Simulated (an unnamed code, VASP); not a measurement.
# FeNi (Tetrataenite) in two plane-wave programs

Aim: how closely do two programs agree when they are given the same cell, functional and k mesh? The cell comes out of the VASP series on this material, whose earlier steps may have relaxed, scaled or displaced it; both programs get it as it stands.

Program: the unnamed code. Level of theory: plane waves, with VASP 6.6.1 beside it; relaxation of cell and atoms at PBE. Results are calculated unless marked as measured.

### Step 1. The structure

It takes space group P4/mmm (No. 123, tetragonal). Conventional cell: a = 2.511 Å, b = 2.511 Å, c = 3.584 Å, α = 90.00°, β = 90.00°, γ = 90.00°. Ni has 4 Ni at 2.51 Å and 8 Fe at 2.52 Å nearest. Nearest to Fe lie 4 Fe at 2.51 Å and 8 Ni at 2.52 Å. Farther neighbours are not listed.

### Step 2. VASP: relaxation of cell and atoms, PBE

The relaxed volume is the usual yardstick between codes: its relative difference is about their pressure difference at one cell divided by the bulk modulus.

Lines of VASP's logs that name or quote its potential files are left out.

INCAR reads:

```
SYSTEM = FeNi
PREC = Accurate
ENCUT = 450
EDIFF = 1E-06
NELM = 100
ISMEAR = 1
SIGMA = 0.15
LREAL = .FALSE.
ALGO = Normal
GGA = PE
NBANDS = 19
ISPIN = 2
MAGMOM = 1 3
LASPH = .TRUE.
LMAXMIX = 4
LORBIT = 11
LWAVE = .FALSE.
LCHARG = .FALSE.
KPAR = 4
IBRION = 2
NSW = 50
ISIF = 3
EDIFFG = -0.006
```

POSCAR reads:

```
FeNi
1.0
    2.5108304279      0.0000000000      0.0000000000
    0.0000000000      2.5108304279      0.0000000000
    0.0000000000      0.0000000000      3.5837804309
Ni Fe
1 1
Direct
    0.5000000000      0.5000000000      0.5000000000
    0.0000000000      0.0000000000      0.0000000000
```

KPOINTS reads:

```
Automatic mesh
0
Gamma
18 18 12
0 0 0
```

Potentials, in the order of the species: Ni and Fe (PBE family, release 64).

On the command line:

```console
$ mpirun -np 4 vasp_std
```

Numbers of over 12 decimals in the logs are rounded to 6 here.

What it wrote:

```text
[banner, memory and clock lines left out]
running    4 mpi-ranks, on    1 nodes
 distrk:  each k-point on    1 cores,    4 groups
 distr:  one band on    1 cores,    1 groups

 POSCAR found type information on POSCAR NiFe
 POSCAR found :  2 types and       2 ions
 LDA part: xc-table for (Slater+PW92), standard interpolation
 POSCAR, INCAR and KPOINTS ok, starting setup
 FFT: planning ... GRIDC
 FFT: planning ... GRID_SOFT
 FFT: planning ... GRID
 WAVECAR not read
 entering main loop
       N       E                     dE             d eps       ncg     rms          rms(c)
DAV:   1     0.776542703822E+02    0.77654E+02   -0.77976E+03 31972   0.118E+03
DAV:   2    -0.122981263288E+02   -0.89952E+02   -0.81218E+02 29454   0.210E+02
DAV:   3    -0.158074125351E+02   -0.35093E+01   -0.33807E+01 32314   0.523E+01
DAV:   4    -0.158430560877E+02   -0.35644E-01   -0.35625E-01 34398   0.479E+00
DAV:   5    -0.158438914247E+02   -0.83534E-03   -0.83529E-03 33071   0.711E-01    0.149E+01
DAV:   6    -0.142688999088E+02    0.15750E+01   -0.84999E+00 32099   0.602E+01    0.946E+00
DAV:   7    -0.143258206429E+02   -0.56921E-01   -0.28714E+00 36500   0.417E+01    0.107E+01
DAV:   8    -0.138813886247E+02    0.44443E+00   -0.14710E+00 37876   0.313E+01    0.430E+00
DAV:   9    -0.138538537422E+02    0.27535E-01   -0.77050E-02 44539   0.587E+00    0.179E+00
DAV:  10    -0.138430850372E+02    0.10769E-01   -0.84821E-03 46610   0.185E+00    0.532E-01
DAV:  11    -0.138430245471E+02    0.60490E-04   -0.10110E-03 42711   0.452E-01    0.165E-01
DAV:  12    -0.138430447654E+02   -0.20218E-04   -0.13812E-04 42787   0.245E-01    0.863E-02
DAV:  13    -0.138430328079E+02    0.11957E-04   -0.20818E-05 45113   0.107E-01    0.354E-02
DAV:  14    -0.138430346685E+02   -0.18605E-05   -0.54775E-06 32617   0.492E-02    0.984E-03
DAV:  15    -0.138430351388E+02   -0.47031E-06   -0.12686E-06 18469   0.212E-02
   1 F= -.13843035E+02 E0= -.13842989E+02  d E =-.138430E+02  mag=     3.2438
 curvature:   0.00 expect dE= 0.000E+00 dE for cont linesearch  0.000E+00
 trial: gam= 0.00000 g(F)=  0.000E+00 g(S)=  0.120E-05 ort = 0.000E+00 (trialstep = 0.100E+01)
 search vector abs. value=  0.120E-05
 reached required accuracy - stopping structural energy minimisation
```

Hardware: 4 MPI ranks of AMD EPYC 7R43 (Zen 3), shared host.

OUTCAR, selected parts (step 2):

```text
ion  position               nearest neighbor table
   1  0.500  0.500  0.500-   2 2.52   2 2.52   2 2.52   2 2.52   2 2.52   2 2.52   2 2.52   2 2.52

  LATTYP: Found a simple tetragonal cell.
 ALAT       =     2.5108304279
 C/A-ratio  =     1.4273287400

 Subroutine GETGRP returns: Found 16 space group operations
 (whereof 16 operations were pure point group operations)

The static configuration has the point symmetry D_4h.

 Found    385 irreducible k-points:

   k-points           NKPTS =    385   k-points in BZ     NKDIM =    385   number of bands    NBANDS=     19

   dimension x,y,z NGX =    18 NGY =   18 NGZ =   28
   dimension x,y,z NGXF=    36 NGYF=   36 NGZF=   56

   ENCUT  =  450.0 eV  33.07 Ry    5.75 a.u.   4.34  4.34  6.20*2*pi/ulx,y,z

   NELECT =      18.0000    total number of electrons

 k-points in reciprocal lattice and weights: Automatic mesh
   0.00000000  0.00000000  0.00000000       0.000
   0.05555556  0.00000000  0.00000000       0.001
   0.11111111  0.00000000  0.00000000       0.001
   0.16666667  0.00000000  0.00000000       0.001
   0.22222222  0.00000000  0.00000000       0.001
   0.27777778  0.00000000  0.00000000       0.001
   0.33333333  0.00000000  0.00000000       0.001
   0.38888889  0.00000000  0.00000000       0.001
   0.44444444  0.00000000  0.00000000       0.001
[...]
0.50000000  0.44444444  0.50000000       0.001
   0.50000000  0.50000000  0.50000000       0.000

 average (electrostatic) potential at core
       1 -83.8753       2 -41.8374

 E-fermi :   7.5377

 spin component 1
 k-point     1 :       0.0000    0.0000    0.0000
  band No.  band energies     occupation
    ...
      7       5.9454      1.00000
      8       6.1310      1.00000
      9       6.8675      1.00000
     10       7.0859      1.00009
     11       7.0859      1.00009
     12       9.8247     -0.00000
     13      16.6392      0.00000
     14      22.1945      0.00000
     15      22.1945      0.00000
     16      27.0912      0.00000
    ...

 k-point     2 :       0.0556    0.0000    0.0000
  band No.  band energies     occupation
    ...
      7       5.9478      1.00000
      8       6.1110      1.00000
      9       6.8312      1.00000
     10       6.8955      1.00000
     11       7.0724      1.00005
     12      10.0939     -0.00000
     13      16.6554      0.00000
     14      21.4000      0.00000
     15      22.3178      0.00000
     16      27.5395      0.00000
    ...

 k-point     3 :       0.1111    0.0000    0.0000
  band No.  band energies     occupation
    ...
      7       5.9615      1.00000
      8       6.0537      1.00000
      9       6.4705      1.00000
     10       6.7287      1.00000
     11       7.0320      1.00001
     12      10.7560      0.00000
     13      16.6979      0.00000
     14      19.7504      0.00000
     15      22.6815      0.00000
     16      28.1204      0.00000
    ...

 k-point     4 :       0.1667    0.0000    0.0000
  band No.  band energies     occupation
    ...
      7       5.9668      1.00000
      8       5.9939      1.00000
      9       6.0090      1.00000
     10       6.5763      1.00000
     11       6.9653      1.00000
     12      11.6293      0.00000
     13      16.6819      0.00000
     14      18.0085      0.00000
     15      23.2691      0.00000
     16      28.1809      0.00000
    ...

 k-point     5 :       0.2222    0.0000    0.0000
  band No.  band energies     occupation
    ...
      7       5.5499      1.00000
      8       5.8613      1.00000
      9       6.1306      1.00000
     10       6.3966      1.00000
     11       6.8732      1.00000
     12      12.6322      0.00000
     13      15.7088      0.00000
     14      17.3060      0.00000
     15      24.0578      0.00000
     16      26.6425      0.00000
    ...

 k-point     6 :       0.2778    0.0000    0.0000
  band No.  band energies     occupation
    ...
      7       5.4159      1.00000
      8       5.7505      1.00000
      9       6.2135      1.00000
     10       6.3592      1.00000
     11       6.7574      1.00000
     12      13.7320      0.00000
     13      14.0206      0.00000
     14      17.5052      0.00000
     15      25.0230      0.00000
     16      25.0325      0.00000
    ...

  Total       -0.0047688     -0.0047688      0.0020311      0.0000000      0.0000000     -0.0000000
  in kB       -0.3381757     -0.3381757      0.1440345      0.0000000      0.0000000     -0.0000000
  external PRESSURE =      -0.1774390 kB  Pullay stress =       0.0000000 kB

  energy-cutoff  :      450.00
  volume of cell :       22.59
      direct lattice vectors                 reciprocal lattice vectors
     2.510830428  0.000000000  0.000000000     0.398274606  0.000000000  0.000000000
     0.000000000  2.510830428  0.000000000     0.000000000  0.398274606  0.000000000
     0.000000000  0.000000000  3.583780431     0.000000000  0.000000000  0.279034952

 POSITION                                       TOTAL-FORCE (eV/Angst)
 -----------------------------------------------------------------------------------
      1.25542      1.25542      1.79189         0.000000      0.000000      0.000000
      0.00000      0.00000      0.00000         0.000000      0.000000      0.000000
 -----------------------------------------------------------------------------------
    total drift:                                0.000000     -0.000000     -0.000000

  FREE ENERGIE OF THE ION-ELECTRON SYSTEM (eV)
  ---------------------------------------------------
  free  energy   TOTEN  =       -13.8430351388 eV

  energy  without entropy=      -13.8428966350  energy(sigma->0) =      -13.84298897

 reached required accuracy - stopping structural energy minimisation

 total charge
# of ion       s       p       d       tot
------------------------------------------
    1        0.513   0.527   8.312   9.353
    2        0.472   0.500   6.189   7.162
--------------------------------------------------
tot          0.986   1.028  14.501  16.515

 magnetization (x)
# of ion       s       p       d       tot
------------------------------------------
    1       -0.029  -0.066   0.711   0.616
    2        0.000  -0.023   2.662   2.639
--------------------------------------------------
tot         -0.029  -0.089   3.373   3.255

[... 6 further parts left out ...]
```

CONTCAR:

```
FeNi
   1.00000000000000
     2.5108304279000002    0.0000000000000000    0.0000000000000000
     0.0000000000000000    2.5108304279000002    0.0000000000000000
     0.0000000000000000    0.0000000000000000    3.5837804309000001
  Ni              Fe
     1     1
Direct
     0.5000000000000000    0.5000000000000000    0.5000000000000000
     0.0000000000000000    0.0000000000000000    0.0000000000000000
```

The run keeps the 16 symmetry operations of its start, so it cannot find a distortion of lower symmetry.

(Part 1 of 2 ends here.)

[Lines on the potential files, build, host, timing and source positions are cut from VASP's logs without a mark.]

[Logs are printed without paths, hosts, clocks, repeated set-up lines and the standing remarks that a program may print on its own settings, such as how far it seeks lower states.]

[Hosts, paths, dates, database ids (printed as entryN), source tags and the programs' standing remarks are cut or masked in the printed files.]
